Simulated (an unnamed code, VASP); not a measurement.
# Co3Sn2S2: VASP beside the unnamed code, part 2 of 3

Aim: how closely do two programs agree when they are given the same cell, functional and k mesh?

VASP 6.6.1 and the unnamed code.

So far: Set-up; VASP: single point, PBE.

**3. The unnamed code: single point, PBE**

Level of this step: the unnamed code beside VASP: Kohn-Sham DFT, plane waves, PBE (unnamed code).

The unnamed code runs on its default PAW (the set named soft_2) files.

The same cell, functional, mesh and smearing now go to the unnamed code, which takes its cutoff from its data sets.

Contents of input.yaml:

```yaml
crystal:
  lattice:
    - [2.678695, 1.5465452793, 4.3758]
    - [-2.678695, 1.5465452793, 4.3758]
    - [0.0, -3.0930905587, 4.3758]
  atoms:
    - { symbol: Sn, position: [0.0, 0.0, 0.0] }
    - { symbol: Sn, position: [0.5, 0.5, 0.5] }
    - { symbol: Co, position: [0.0, 0.5, 0.0], spin: 2.0 }
    - { symbol: Co, position: [0.5, 0.0, 0.0], spin: 2.0 }
    - { symbol: Co, position: [0.0, 0.0, 0.5], spin: 2.0 }
    - { symbol: S, position: [0.717, 0.717, 0.717] }
    - { symbol: S, position: [0.283, 0.283, 0.283] }
hamiltonian:
  xc: pbe
  pseudopotentials: { kind: paw }
magnetization:
  spin_polarized: true
kpoints:
  mp_grid: { grid: [8, 8, 8] }
scf:
  occupations: { method: methfessel_paxton, width: 0.15 }
  n_extra_bands: 10
output:
  forces: true
  stress: true
  eigenvalues: true
  write_density: true
  write_potential: true
  elf: true
  volumetric_format: npy
```

On the command line:

```console
dft run input.yaml --threads 4 --pin off --max-ram 9216MiB --backend cpu --events-out ev --progress --plain --runs-dir out
```

Numbers of over 12 decimals in the logs are rounded to 6 here.

Output:

```text
Warning: the band count 56 (scf.n_extra_bands) hosts the net moment |M| = 6.0000 μB (N_el = 91) but caps the reachable moment at 2·n_bands − N_el = 21.0000 μB, below the 59 bands that the automatic rule leaves for it — a moment growing past the seed, or the majority channel's smearing tail, pins there with fewer empty majority states than that count leaves; raise or omit scf.n_extra_bands unless the cap is intended
scf.n_extra_bands = 10 over 46 filled bands (N_el = 91.0): the run solves 56 bands
Engine: dft, aarch64-unknown-linux-gnu
Pseudopotentials: kind: paw
Pseudopotential: Sn, paw, valence charge 14, recommended cutoff 420 eV (normal), Sn.paw
Pseudopotential: Co, paw, valence charge 17, recommended cutoff 420 eV (normal), Co.paw
Pseudopotential: S, paw, valence charge 6, recommended cutoff 420 eV (normal), S.paw
Functional definition: PBE
  parameter kappa = 0.804
  parameter beta = 0.066725
  exchange = pbe_x(kappa = kappa, mu = beta*pi^2/3)
  correlation = pbe_c(beta = beta)
Crystal: 7 atoms, lattice volume = 108.766 Å³
Basis set: ecut = 420 eV, 2109 PW (Γ), exchange–correlation on 72×72×72 points (8 copies of the dense FFT grid, shifted against one another)
Bands: 56, of which v1, the nominal top of the filled ones, is band 46 counted from 1 (45 counted from 0)
Symmetry: 12 space group operations
Space group: R-3m (ITA 166), of the structure as read, at distance tolerance 4.8e-5 Å
Magnetic group: BNS 166.97 (UNI 1327), of the structure as read, at distance tolerance 4.8e-5 Å
k-points: 65 of 512
Non-local potential: Sn, projectors of the file, l = 0: 2, l = 1: 2, l = 2: 2, l = 3: 2
Non-local potential: Co, projectors of the file, l = 0: 3, l = 1: 2, l = 2: 3, l = 3: 1
Non-local potential: S, projectors of the file, l = 0: 2, l = 1: 2, l = 2: 2
PAW form: soft (Blöchl's): semilocal exchange-correlation on the pseudo side does not see the compensation charge
PAW one-centre angular grid: Sn, 590 points (default); XC on 64 Gauss nodes
PAW one-centre angular grid: Co, 590 points (default); XC on 64 Gauss nodes
PAW one-centre angular grid: S, 110 points (default); XC on 64 Gauss nodes
Initial density: superposition of atomic densities (chi_scale 0.1, normalization cell, long waves kept (reshape's long-wave potential 0.01 eV rms))
Starting moments: Σ|m| = 6 μB on 3 of 7 sites
Initial wavefunctions: pseudopotential atomic-orbital guess
Functional: x = pbe(κ = 0.804, μ = 0.219515), c = pbe(β = 0.066725)
SCF iter   1: F=—  HF=-29227.443012 eV  |F-HF|=—  |Δ(HF+E_count)|=         —  Δρ=1.48e-1 (↑8.09e-2 ↓1.48e-1)  dr2=1.18e1  dr2_m=1.24e1  M=1.047 μB ∫|m|=1.711 μB  β_m=0.30  ethr=3.10e-3  ⟨swp⟩=6.6  Hψ=28011  notcnv=0
Mixer restart at iter 1: flushing history
preconditioner: auto → Kerker (q_TF=auto, 2.648 Å⁻¹)  [metal: Δε(μ)=0.012 eV  Ē_g=12.346 eV  σ=0.150 eV  W_gap=0.04  n_scr=26 (ndim 8)  ℏωp=29.1 eV  f_vac=0.000  D(μ)=2.60/eV (n_scr^D=14)]
spin=Collinear: Kerker preconditioning applied to the charge; magnetization (m = ρ↑ − ρ↓) channel mixes plain (no charge-response kernel on spin).
SCF iter   2: F=—  HF=-29231.337868 eV  |F-HF|=—  |Δ(HF+E_count)|=    3.89e0  Δρ=9.87e-2 (↑6.94e-2 ↓9.87e-2)  dr2=6.53e0  dr2_m=6.57e0  M=1.004 μB ∫|m|=1.573 μB  β_m=0.65  ethr=3.10e-3  ⟨swp⟩=2.3  Hψ=11615  notcnv=0  defer=299
SCF iter   3: F=—  HF=-29234.207427 eV  |F-HF|=—  |Δ(HF+E_count)|=    2.87e0  Δρ=4.20e-2 (↑2.88e-2 ↓4.20e-2)  dr2=5.95e0  dr2_m=4.48e-2  M=0.918 μB ∫|m|=1.217 μB  β_m=0.54  ethr=3.10e-3  ⟨swp⟩=2.9  Hψ=12174  notcnv=0  defer=305
SCF iter   4: F=—  HF=-29233.404866 eV  |F-HF|=—  |Δ(HF+E_count)|=   8.03e-1  Δρ=1.14e-2 (↑9.55e-3 ↓1.14e-2)  dr2=6.12e-1  dr2_m=7.87e-3  M=0.905 μB ∫|m|=1.169 μB  β_m=0.77  ethr=3.10e-3  ⟨swp⟩=2.6  Hψ=11716  notcnv=0  defer=287
SCF iter   5: F=—  HF=-29233.362619 eV  |F-HF|=—  |Δ(HF+E_count)|=   4.22e-2  Δρ=1.05e-2 (↑8.97e-3 ↓1.05e-2)  dr2=2.49e-1  dr2_m=9.08e-4  M=0.925 μB ∫|m|=1.173 μB  β_m=0.88  ethr=6.73e-4  ⟨swp⟩=2.0  Hψ=11599  notcnv=0  defer=284
SCF iter   6: F=—  HF=-29233.397357 eV  |F-HF|=—  |Δ(HF+E_count)|=   3.47e-2  Δρ=2.20e-3 (↑1.84e-3 ↓2.20e-3)  dr2=1.59e-2  dr2_m=6.40e-5  M=0.940 μB ∫|m|=1.204 μB  β_m=0.92  ethr=2.73e-4  ⟨swp⟩=2.0  Hψ=10133  notcnv=0  defer=284
SCF iter   7: F=—  HF=-29233.396715 eV  |F-HF|=—  |Δ(HF+E_count)|=   6.42e-4  Δρ=1.99e-3 (↑1.99e-3 ↓1.64e-3)  dr2=1.01e-2  dr2_m=3.58e-5  M=0.944 μB ∫|m|=1.213 μB  β_m=0.96  ethr=1.75e-5  ⟨swp⟩=2.0  Hψ=13827  notcnv=0  defer=284
SCF iter   8: F=—  HF=-29233.396139 eV  |F-HF|=—  |Δ(HF+E_count)|=   5.76e-4  Δρ=4.26e-4 (↑4.26e-4 ↓2.35e-4)  dr2=4.30e-4  dr2_m=1.84e-5  M=0.945 μB ∫|m|=1.217 μB  β_m=0.88  ethr=1.11e-5  ⟨swp⟩=1.8  Hψ=8602  notcnv=0  defer=279
SCF iter   9: F=—  HF=-29233.396134 eV  |F-HF|=—  |Δ(HF+E_count)|=   4.77e-6  Δρ=1.07e-4 (↑1.07e-4 ↓7.48e-5)  dr2=5.06e-5  dr2_m=9.71e-7  M=0.945 μB ∫|m|=1.218 μB  β_m=0.94  ethr=4.72e-7  ⟨swp⟩=2.5  Hψ=11843  notcnv=0  defer=279
SCF iter  10: F=—  HF=-29233.379286 eV  |F-HF|=—  |Δ(HF+E_count)|=         —  Δρ=1.78e-3 (↑1.78e-3 ↓1.62e-3)  dr2=3.51e-5  dr2_m=2.88e-3  M=1.022 μB ∫|m|=1.279 μB  β_m=0.94  ethr=5.56e-8  ⟨swp⟩=2.0  Hψ=10268  notcnv=0  defer=279
Mixer restart at iter 10: flushing history
iteration 10: the input's own smearing fills from here on; a Gaussian of 0.15 eV has filled iterations ahead of it
SCF iter  11: F=—  HF=-29233.379887 eV  |F-HF|=—  |Δ(HF+E_count)|=   6.00e-4  S|Δr|=    0.00e0  Δρ=8.56e-4 (↑3.51e-4 ↓8.56e-4)  dr2=1.97e-4  dr2_m=3.59e-4  M=1.027 μB ∫|m|=1.302 μB  β_m=0.97  ethr=3.85e-8  ⟨swp⟩=2.4  Hψ=13173  notcnv=0  defer=279
SCF iter  12: F=—  HF=-29233.380648 eV  |F-HF|=—  |Δ(HF+E_count)|=   7.62e-4  S|Δr|=    0.00e0  Δρ=1.67e-3 (↑1.67e-3 ↓1.25e-3)  dr2=6.35e-3  dr2_m=4.49e-5  M=1.028 μB ∫|m|=1.316 μB  β_m=0.61  ethr=3.85e-8  ⟨swp⟩=3.0  Hψ=15282  notcnv=0  defer=279  recentre
SCF iter  13: F=—  HF=-29233.379970 eV  |F-HF|=—  |Δ(HF+E_count)|=   6.79e-4  S|Δr|=    0.00e0  Δρ=1.59e-4 (↑5.56e-5 ↓1.59e-4)  dr2=1.44e-5  dr2_m=9.59e-6  M=1.027 μB ∫|m|=1.316 μB  β_m=0.77  ethr=3.85e-8  ⟨swp⟩=3.0  Hψ=15132  notcnv=0  defer=279
SCF iter  14: F=—  HF=-29233.379978 eV  |F-HF|=—  |Δ(HF+E_count)|=   8.04e-6  S|Δr|=    0.00e0  Δρ=3.90e-5 (↑2.62e-5 ↓3.90e-5)  dr2=1.83e-7  dr2_m=1.01e-6  M=1.027 μB ∫|m|=1.320 μB  β_m=0.79  ethr=1.58e-8  ⟨swp⟩=2.2  Hψ=9002  notcnv=0  defer=279
SCF iter  15: F=—  HF=-29233.379978 eV  |F-HF|=—  |Δ(HF+E_count)|=   4.52e-7  S|Δr|=    0.00e0  Δρ=6.42e-6 (↑6.42e-6 ↓3.65e-6)  dr2=1.95e-8  dr2_m=1.92e-8  M=1.027 μB ∫|m|=1.321 μB  β_m=0.90  ethr=1.10e-10  ⟨swp⟩=15.8  Hψ=53753  notcnv=0
SCF iter  16: F=—  HF=-29233.379978 eV  |F-HF|=—  |Δ(HF+E_count)|=   2.32e-8  S|Δr|=    0.00e0  Δρ=3.55e-6 (↑9.51e-7 ↓3.55e-6)  dr2=9.76e-9  dr2_m=3.03e-9  M=1.027 μB ∫|m|=1.321 μB  β_m=0.87  ethr=2.14e-11  ⟨swp⟩=7.0  Hψ=39057  notcnv=0
SCF iter  17: F=-29233.379978 eV  HF=-29233.379978 eV  |F-HF|=4.11e-10  |Δ(HF+E_count)|=  3.82e-10  S|Δr|=    0.00e0  Δρ=7.22e-7 (↑7.22e-7 ↓5.85e-7)  dr2=7.58e-10  dr2_m=1.46e-10  M=1.027 μB ∫|m|=1.321 μB  ethr=1.07e-11  ⟨swp⟩=6.8  Hψ=35294  notcnv=0
SCF 1 converged in 17 iterations: F = -29233.379978 eV  dr2 = 7.58e-10
  greatest PAW one-centre occupation: 1.001 electrons in one spin orbital (limit 2), on the Co atom at site 4 (counted from 0), in its partial waves of l = 1
this state was not tested for a lower state beside it, because cold or Methfessel-Paxton smearing, or corrected tetrahedra, fill the levels in a way that the test cannot read (fill_not_monotonic; see scf.lower_state_search)
SCF converged after 17 iterations
Magnetization: 1.0272 μB (46.0136 up, 44.9864 down)
Absolute magnetization: 1.3182 μB (∫|ρ↑−ρ↓|, with the PAW one-centre terms)
Spin contamination: 0.0303 ħ² per cell (⟨S²⟩ above its minimum at these occupations)
Per-site moments (μB) at R_I (Å): [(-0.011078, 1.105216), (-0.00424723, 1.104962), (0.364232, 0.896559), (0.364232, 0.896559), (0.364232, 0.896559), (0.00763619, 0.896559), (0.00763619, 0.896559)]
Free energy (F): -29233.379978 eV
Harris-Foulkes:  -29233.379978 eV  (|F-HF|=4.11e-10)
Internal energy: -29233.386928 eV  (E = F + TS)
E sigma→0 (E₀):  -29233.381716 eV
Entropy (-TS):   0.006950 eV (0.993 meV/atom)
Fermi energy:    14.109593 eV
--- Per-component energies (eV) ---
  E_band       = -962.943599
  E_kinetic    = 1959.041777
  E_local      = -13397.057010  (includes V_loc(G=0)·N_el)
  E_nonlocal   = 1367.930638
  E_hartree    = 6149.742113
  E_xc         = -1437.952508
  E_vxc        = -985.474686  (∫ρ·V_xc dr)
  E_paw        = -14030.845530  (= ΣΔE_a)
  E_vpaw       = -2206.872384  (= ΣTr[D̂ρ^β])
  E_aug_tail   = 0.000308  (compensation charges beyond the density's cutoff)
  E_ewald      = -9844.246716
  E_smearing   = 0.006950  (= −TS)
  E_closure    = 0.000000  (closes the sum)
  Σ components = -29233.379978   (vs F -29233.379978, Δ=0.00e0)
--- Forces (eV/Å), atoms counted from 1 ---
  atom   1  Sn     0.00000000     0.00000000    -0.00000000
  atom   2  Sn    -0.00000000     0.00000000     0.00000000
  atom   3  Co     0.00000000    -0.00000000    -0.00000000
  atom   4  Co     0.00000000     0.00000000     0.00000000
  atom   5  Co    -0.00000000     0.00000000     0.00000000
  atom   6  S      0.00000000    -0.00000000     0.47443326
  atom   7  S     -0.00000000     0.00000000    -0.47443326
  max |Σ_I F_I| component: 1.11e-16 eV/Å
--- Stress (GPa, compression-positive) ---
        1.018940       0.000000      -0.000000
        0.000000       1.018940       0.000000
       -0.000000       0.000000       0.178531
  P = ⅓ Tr σ = 0.7388 GPa (7.388 kbar)
--- Band table (eV; the first three rows and the last of 130) ---
  k-point 0 ↑: bands = [... 42 lower, 13.0917, 13.1829, 13.1829, 13.7517, 14.0727, 14.0727, 14.2322, 14.7581, ... 6 higher]
  k-point 1 ↑: bands = [... 42 lower, 13.0873, 13.2137, 13.2256, 13.8064, 14.0899, 14.1358, 14.5761, 14.8654, ... 6 higher]
  k-point 2 ↑: bands = [... 42 lower, 13.0606, 13.2026, 13.3134, 14.0072, 14.0315, 14.3680, 14.9845, 15.5998, ... 6 higher]
  k-point 64 ↓: bands = [... 42 lower, 13.3888, 13.7040, 13.7040, 14.4375, 14.7844, 14.7844, 15.7400, 16.7076, ... 6 higher]
```

It took 28 s on 4 threads of Arm Neoverse V2, shared host; peak memory 0.83 GiB; 1.8 min of CPU time.

The run ends at a pressure of 0.74 GPa, with forces up to 0.47 eV/Å.

**4. Comparison**

Known differences besides the PAW data sets themselves: the data sets hold 91 valence electrons in the unnamed code (default PAW (the set named soft_2) files) and 67 in VASP; the cutoff is 420 eV in the unnamed code and 400 eV in VASP; VASP leaves aspherical gradient terms in its spheres out (LASPH is not set), the unnamed code keeps them; site moments are counted in spheres of each program's own size. Total energies have different zeros and are not compared.

The two programs side by side:

| quantity | unnamed code | VASP | difference |
| --- | --- | --- | --- |
| pressure (GPa) | 0.74 | 0.37 | +0.37 |
| total moment (μB) | 1.03 | 1.02 | +0.01 |
| moment on Co4 (μB) | 0.36 | 0.35 | +0.01 |
| moment on Co3 (μB) | 0.36 | 0.35 | +0.01 |
| moment on Co5 (μB) | 0.36 | 0.35 | +0.01 |

Forces (eV/Å; atoms numbered as in POSCAR):

| atom | unnamed code x, y, z | VASP x, y, z |
| --- | --- | --- |
| Sn1 | 0.000, 0.000, 0.000 | 0.000, 0.000, 0.000 |
| Sn2 | 0.000, 0.000, 0.000 | 0.000, 0.000, 0.000 |
| Co3 | 0.000, 0.000, 0.000 | 0.000, 0.000, 0.000 |
| Co4 | 0.000, 0.000, 0.000 | 0.000, 0.000, 0.000 |
| Co5 | 0.000, 0.000, 0.000 | 0.000, 0.000, 0.000 |
| S6 | 0.000, 0.000, 0.474 | 0.000, 0.000, 0.493 |
| S7 | 0.000, 0.000, -0.474 | 0.000, 0.000, -0.493 |

The forces differ by 5.6 meV/Å r.m.s., which is 3.7 % of the r.m.s. force of 0.15 eV/Å (both taken over all components). The unnamed code's pressure holds a Pulay correction of 0.08 GPa; VASP's holds none.

**5. The unnamed code: single point, PBEsol**

With cell and atoms fixed, the geometry can't cause a difference; cores, projectors, grids and the points listed under the comparison can.

Edit input.yaml of step 3 so:

```diff
@@ -9,3 +9,3 @@
     - { symbol: Co, position: [0.0, 0.5, 0.0], spin: 2.0 }
-    - { symbol: Co, position: [0.5, 0.0, 0.0], spin: 2.0 }
+    - { symbol: Co, position: [0.5, 0.0, 0.0], spin: -2.0 }
     - { symbol: Co, position: [0.0, 0.0, 0.5], spin: 2.0 }
@@ -14,3 +14,3 @@
 hamiltonian:
-  xc: pbe
+  xc: pbesol
   pseudopotentials: { kind: paw }
```

Output:

```text
[...]
Crystal: 7 atoms, lattice volume = 108.766 Å³
Basis set: ecut = 420 eV, 2109 PW (Γ), exchange–correlation on 72×72×72 points (8 copies of the dense FFT grid, shifted against one another)
Bands: 56, of which v1, the nominal top of the filled ones, is band 46 counted from 1 (45 counted from 0)
Symmetry: 4 space group operations
[...]
k-point 1 ↑: bands = [... 42 lower, 12.9521, 13.0555, 13.0661, 13.6704, 13.9402, 13.9916, 14.4107, 14.6967, ... 6 higher]
  k-point 2 ↑: bands = [... 42 lower, 12.9241, 13.0473, 13.1512, 13.8660, 13.8763, 14.2182, 14.8218, 15.4294, ... 6 higher]
  k-point 149 ↓: bands = [... 42 lower, 13.2482, 13.5514, 13.5514, 14.2270, 14.5943, 14.5943, 15.5861, 16.5166, ... 6 higher]
[key lines of the parts left out:]
SCF converged after 19 iterations
Magnetization: 1.0180 μB (46.0090 up, 44.9910 down)
Free energy (F): -28951.325497 eV
Fermi energy:    13.958097 eV
P = ⅓ Tr σ = -5.4165 GPa (-54.165 kbar)
```

Run time: 75 s. Hardware: 4 threads; peak memory 1.8 GiB; 4.9 min of CPU time.

The run ends at a pressure of -5.42 GPa, with forces up to 0.77 eV/Å.

**6. VASP: single point, PBEsol**

The same cell, functional, mesh and smearing now go to VASP, with its own data sets and cutoff.

Contents of INCAR:

```
SYSTEM = Co3Sn2S2
PREC = Accurate
ENCUT = 400
EDIFF = 1E-06
NELM = 150
ISMEAR = 1
SIGMA = 0.15
LREAL = .FALSE.
ALGO = Normal
GGA = PS
NBANDS = 45
ISPIN = 2
MAGMOM = 0 0 2 -2 2 0 0
LMAXMIX = 4
LORBIT = 11
LWAVE = .FALSE.
LCHARG = .FALSE.
KPAR = 4
```

Contents of POSCAR:

```
Co3Sn2S2
1.0
    2.6786950000      1.5465452793      4.3758000000
   -2.6786950000      1.5465452793      4.3758000000
    0.0000000000     -3.0930905587      4.3758000000
Sn Co S
2 3 2
Direct
    0.0000000000      0.0000000000      0.0000000000
    0.5000000000      0.5000000000      0.5000000000
    0.0000000000      0.5000000000      0.0000000000
    0.5000000000      0.0000000000      0.0000000000
    0.0000000000      0.0000000000      0.5000000000
    0.7170000000      0.7170000000      0.7170000000
    0.2830000000      0.2830000000      0.2830000000
```

Contents of KPOINTS:

```
Automatic mesh
0
Gamma
8 8 8
0 0 0
```

Potentials, in the order of the species: Sn_d, Co and S (PBE family, release 64).

On the command line:

```console
mpirun -np 4 vasp_std
```

Output:

```text
[banner, memory and clock lines left out]
running    4 mpi-ranks, on    1 nodes
[...]
|                                                                             |
|               ----> ADVICE to this user running VASP <----                  |
|                                                                             |
|     You enforced a specific xc type in the INCAR file but a different       |
|     [... a line on the potential file left out ...]
|     I HOPE YOU KNOW WHAT YOU ARE DOING!                                     |
|                                                                             |

 LDA part: xc-table for (Slater+PW92), standard interpolation
 POSCAR, INCAR and KPOINTS ok, starting setup
[...]
entering main loop
       N       E                     dE             d eps       ncg     rms          rms(c)
DAV:   1     0.612455706911E+03    0.61246E+03   -0.24795E+04 27573   0.179E+03
DAV:   2     0.519033894408E+02   -0.56055E+03   -0.53523E+03 27000   0.482E+02
DAV:   3    -0.404635231011E+02   -0.92367E+02   -0.88352E+02 28771   0.184E+02
DAV:   4    -0.463521906994E+02   -0.58887E+01   -0.57940E+01 31654   0.487E+01
[...]
DAV:  15    -0.435063595355E+02   -0.42143E-04   -0.16820E-04 30211   0.104E-01    0.411E-02
DAV:  16    -0.435063610111E+02   -0.14756E-05   -0.24280E-05 37387   0.448E-02    0.168E-02
DAV:  17    -0.435063618343E+02   -0.82316E-06   -0.69767E-06 26337   0.209E-02
   1 F= -.43506362E+02 E0= -.43508663E+02  d E =0.690359E-02  mag=     0.9972
```

From OUTCAR (step 6):

```text
  Total       -3.6523291     -3.6525890     -4.2066609      0.0002251     -0.0004609     -0.0007984
  in kB      -53.8004445    -53.8042725    -61.9660007      0.0033151     -0.0067897     -0.0117606
  external PRESSURE =     -56.5235726 kB  Pullay stress =       0.0000000 kB

 POSITION                                       TOTAL-FORCE (eV/Angst)
 -----------------------------------------------------------------------------------
      0.00000      0.00000      0.00000         0.000000      0.000000      0.000000
      0.00000     -0.00000      6.56370         0.000000      0.000000      0.000000
     -1.33935      0.77327      2.18790         0.000000      0.000000      0.000000
      1.33935      0.77327      2.18790         0.000000      0.000000      0.000000
      0.00000     -1.54655      2.18790         0.000000      0.000000      0.000000
      0.00000     -0.00000      9.41235         0.000235      0.000135      0.768791
      0.00000     -0.00000      3.71505        -0.000235     -0.000135     -0.768791
 -----------------------------------------------------------------------------------
    total drift:                               -0.000000      0.000000      0.000000

  FREE ENERGIE OF THE ION-ELECTRON SYSTEM (eV)
  ---------------------------------------------------
  free  energy   TOTEN  =       -43.5063618343 eV

  energy  without entropy=      -43.5132654208  energy(sigma->0) =      -43.50866303

 magnetization (x)
# of ion       s       p       d       tot
------------------------------------------
    1        0.007  -0.020  -0.004  -0.017
    2        0.018  -0.024  -0.003  -0.009
    3       -0.000  -0.005   0.346   0.341
    4       -0.000  -0.005   0.346   0.340
    5       -0.000  -0.005   0.346   0.341
    6       -0.001   0.011   0.000   0.011
    7       -0.001   0.011   0.000   0.011
--------------------------------------------------
tot          0.022  -0.038   1.032   1.017

[... 1 part as in an earlier step ...]

[... 2 further parts left out ...]
[key lines of the parts left out:]
E-fermi :   9.6070
```

The PAW data sets were made with PBE, which is usual practice but a small mismatch for other functionals.

**7. Differences**

What differs besides the data sets and the points named for the pairs above, as far as they apply: the unnamed code makes its cores anew for this functional, VASP keeps those of its PBE data sets. Total energies have different zeros and are not compared.

Compared:

| quantity | unnamed code | VASP | difference |
| --- | --- | --- | --- |
| pressure (GPa) | -5.42 | -5.65 | +0.24 |
| total moment (μB) | 1.02 | 1.00 | +0.02 |
| moment on Co3 (μB) | 0.35 | 0.34 | +0.01 |
| moment on Co5 (μB) | 0.35 | 0.34 | +0.01 |
| moment on Co4 (μB) | 0.35 | 0.34 | +0.01 |

Forces (eV/Å; atoms numbered as in POSCAR):

| atom | unnamed code x, y, z | VASP x, y, z |
| --- | --- | --- |
| Sn1 | 0.000, 0.000, 0.000 | 0.000, 0.000, 0.000 |
| Sn2 | 0.000, 0.000, 0.000 | 0.000, 0.000, 0.000 |
| Co3 | 0.000, 0.000, 0.000 | 0.000, 0.000, 0.000 |
| Co4 | 0.000, 0.000, 0.000 | 0.000, 0.000, 0.000 |
| Co5 | 0.000, 0.000, 0.000 | 0.000, 0.000, 0.000 |
| S6 | 0.000, 0.000, 0.766 | 0.000, 0.000, 0.769 |
| S7 | 0.000, 0.000, -0.766 | 0.000, 0.000, -0.769 |

The forces differ by 0.7 meV/Å r.m.s., which is 0.3 % of the r.m.s. force of 0.24 eV/Å (both taken over all components). The unnamed code's pressure holds a Pulay correction of 0.09 GPa; VASP's holds none.

(Part 2 of 3 ends here.)

[Lines on the potential files, build, host, timing and source positions are cut from VASP's logs without a mark.]

[Logs are printed without paths, hosts, clocks, repeated set-up lines and the standing remarks that a program may print on its own settings, such as how far it seeks lower states.]

[Hosts, paths, dates, database ids (printed as entryN), source tags and the programs' standing remarks are cut or masked in the printed files.]
